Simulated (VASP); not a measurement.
# TaWC2 in VASP: the effect of strain

TaWC2:

```
W Ta C
1.0
     1.50898    0.90751    5.10162
    -1.50898    0.90751    5.10162
     0.00000   -1.81502    5.10162
W Ta C
1 1 2
Direct
  0.00000 0.00000 0.00000
  0.50000 0.50000 0.50000
  0.25093 0.25093 0.25093
  0.74907 0.74907 0.74907
```

The cell comes from a database or a generator and needn't be the stable form of this composition.

The cell isn't the ideal one: strain = -0.04.

Alike in all runs:

| Quantity | Value |
| --- | --- |
| Program | VASP 6.6.1 |
| Task | single point |
| Functional | PBE |
| Potentials or basis | VASP PAW PBE potentials, release 64 (W_sv, Ta_pv, C) |
| Cutoff | 520 eV |
| k mesh | 7 × 7 × 7 |
| Occupations | fermi-dirac, width 0.05 eV |
| Spin | no spin polarisation |
| Strain kind | uniaxial_x |
| Further INCAR settings | ALGO = Normal; EDIFF = 1e-07; NBANDS = 24 |

| strain | pressure (GPa) |
| --- | --- |
| -0.04 | 13.7 |
| -0.02 | 5.5 |
| -0.01 | 1.7 |
| 0 | -1.8 |
| 0.01 | -5.0 |
| 0.02 | -8.1 |
| 0.04 | ? |

Question: What does the run with strain 0.04 give?

Answer: Pressure -13.6 GPa.

Worked out: A parabola through the other rows of the pressure, of slope -243 GPa per unit of strain there, extrapolates to -13.4 GPa, against the run's -13.6.

Run times: 7 timed runs behind this (PBE single point; inputs of 4 atoms) needed 2.5 to 6.6 min of wall time each (median 5.4 min), on one MPI rank of Intel Xeon Platinum 8375C (Ice Lake). Launch command: `mpirun -np 1 vasp_std > vasp.out`. The hosts were shared with other jobs.
